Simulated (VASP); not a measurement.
Input of a VASP 6.6.1 run:

INCAR

```
SYSTEM = Ba4Zn4S4O3
ALGO = Normal ; EDIFF = 1E-6
ENCUT = 520 ; GGA = PE
ISIF = 2 ; ISMEAR = -1
LASPH = .TRUE. ; LCHARG = .FALSE.
LREAL = Auto ; LWAVE = .FALSE.
NBANDS = 78 ; NELM = 100
PREC = Accurate ; SIGMA = 0.1
```

File KPOINTS:

```
k-points
0
G
  2 2 2
  0 0 0
```

The input POSCAR:

```
Ba4Zn4S4O3
1.0
    8.0003640000      0.0000000000      0.0000000000
    2.0000910000     -6.4891510000      0.0000000000
    0.0000000000      0.0000000000     -6.1766100000
Ba Zn S O
4 4 4 3
Direct
    0.2052071822      0.2432538556      0.7447972270
    0.3204309215      0.7656941563      0.2545843108
    0.6665765850      0.2395279444      0.7476826285
    0.7996759780      0.7657242064      0.2539367064
    0.0286463615      0.8660994327      0.7583860726
    0.4493181297      0.1891101008      0.2513257272
    0.5497278261      0.8064509518      0.7542653656
    0.9578479701      0.1777872021      0.2189514960
    0.3383421338      0.6323616140      0.7529021583
    0.1513139590      0.3772234611      0.2463045263
    0.8445598774      0.6216669946      0.7516951855
    0.6614131253      0.3672169133      0.2496098993
    0.0193830395     -0.0678980964      0.3934187200
    0.4949722841      0.0109522802     -0.0055368560
    0.4950732571      0.0077520156      0.5073425390
```

Potentials or basis: VASP PAW PBE potentials, release 64 (Ba_sv, Zn, S, O).

Launch:

```console
$ cat potpaw_PBE.64/Ba_sv/POTCAR potpaw_PBE.64/Zn/POTCAR potpaw_PBE.64/S/POTCAR potpaw_PBE.64/O/POTCAR > POTCAR
$ mpirun -np 1 vasp_std > vasp.out
```

(1) Estimate the pressure.

(2) Predict the band gap on the k mesh.

Answers

(1) 2.4 GPa.

(2) 1.08 eV, indirect (least direct gap 1.36 eV).

Caveat: the k mesh is coarse (spacing up to 0.51 Å⁻¹), so the values aren't converged; spin-orbit coupling is left out, which moves the levels of the heavy elements.

Timing: the PBE single point behind this (15 atoms in its input) took 4.5 min (wall time) on one MPI rank of Intel Xeon Platinum 8559C (Emerald Rapids). The host was shared, so the time is rough.
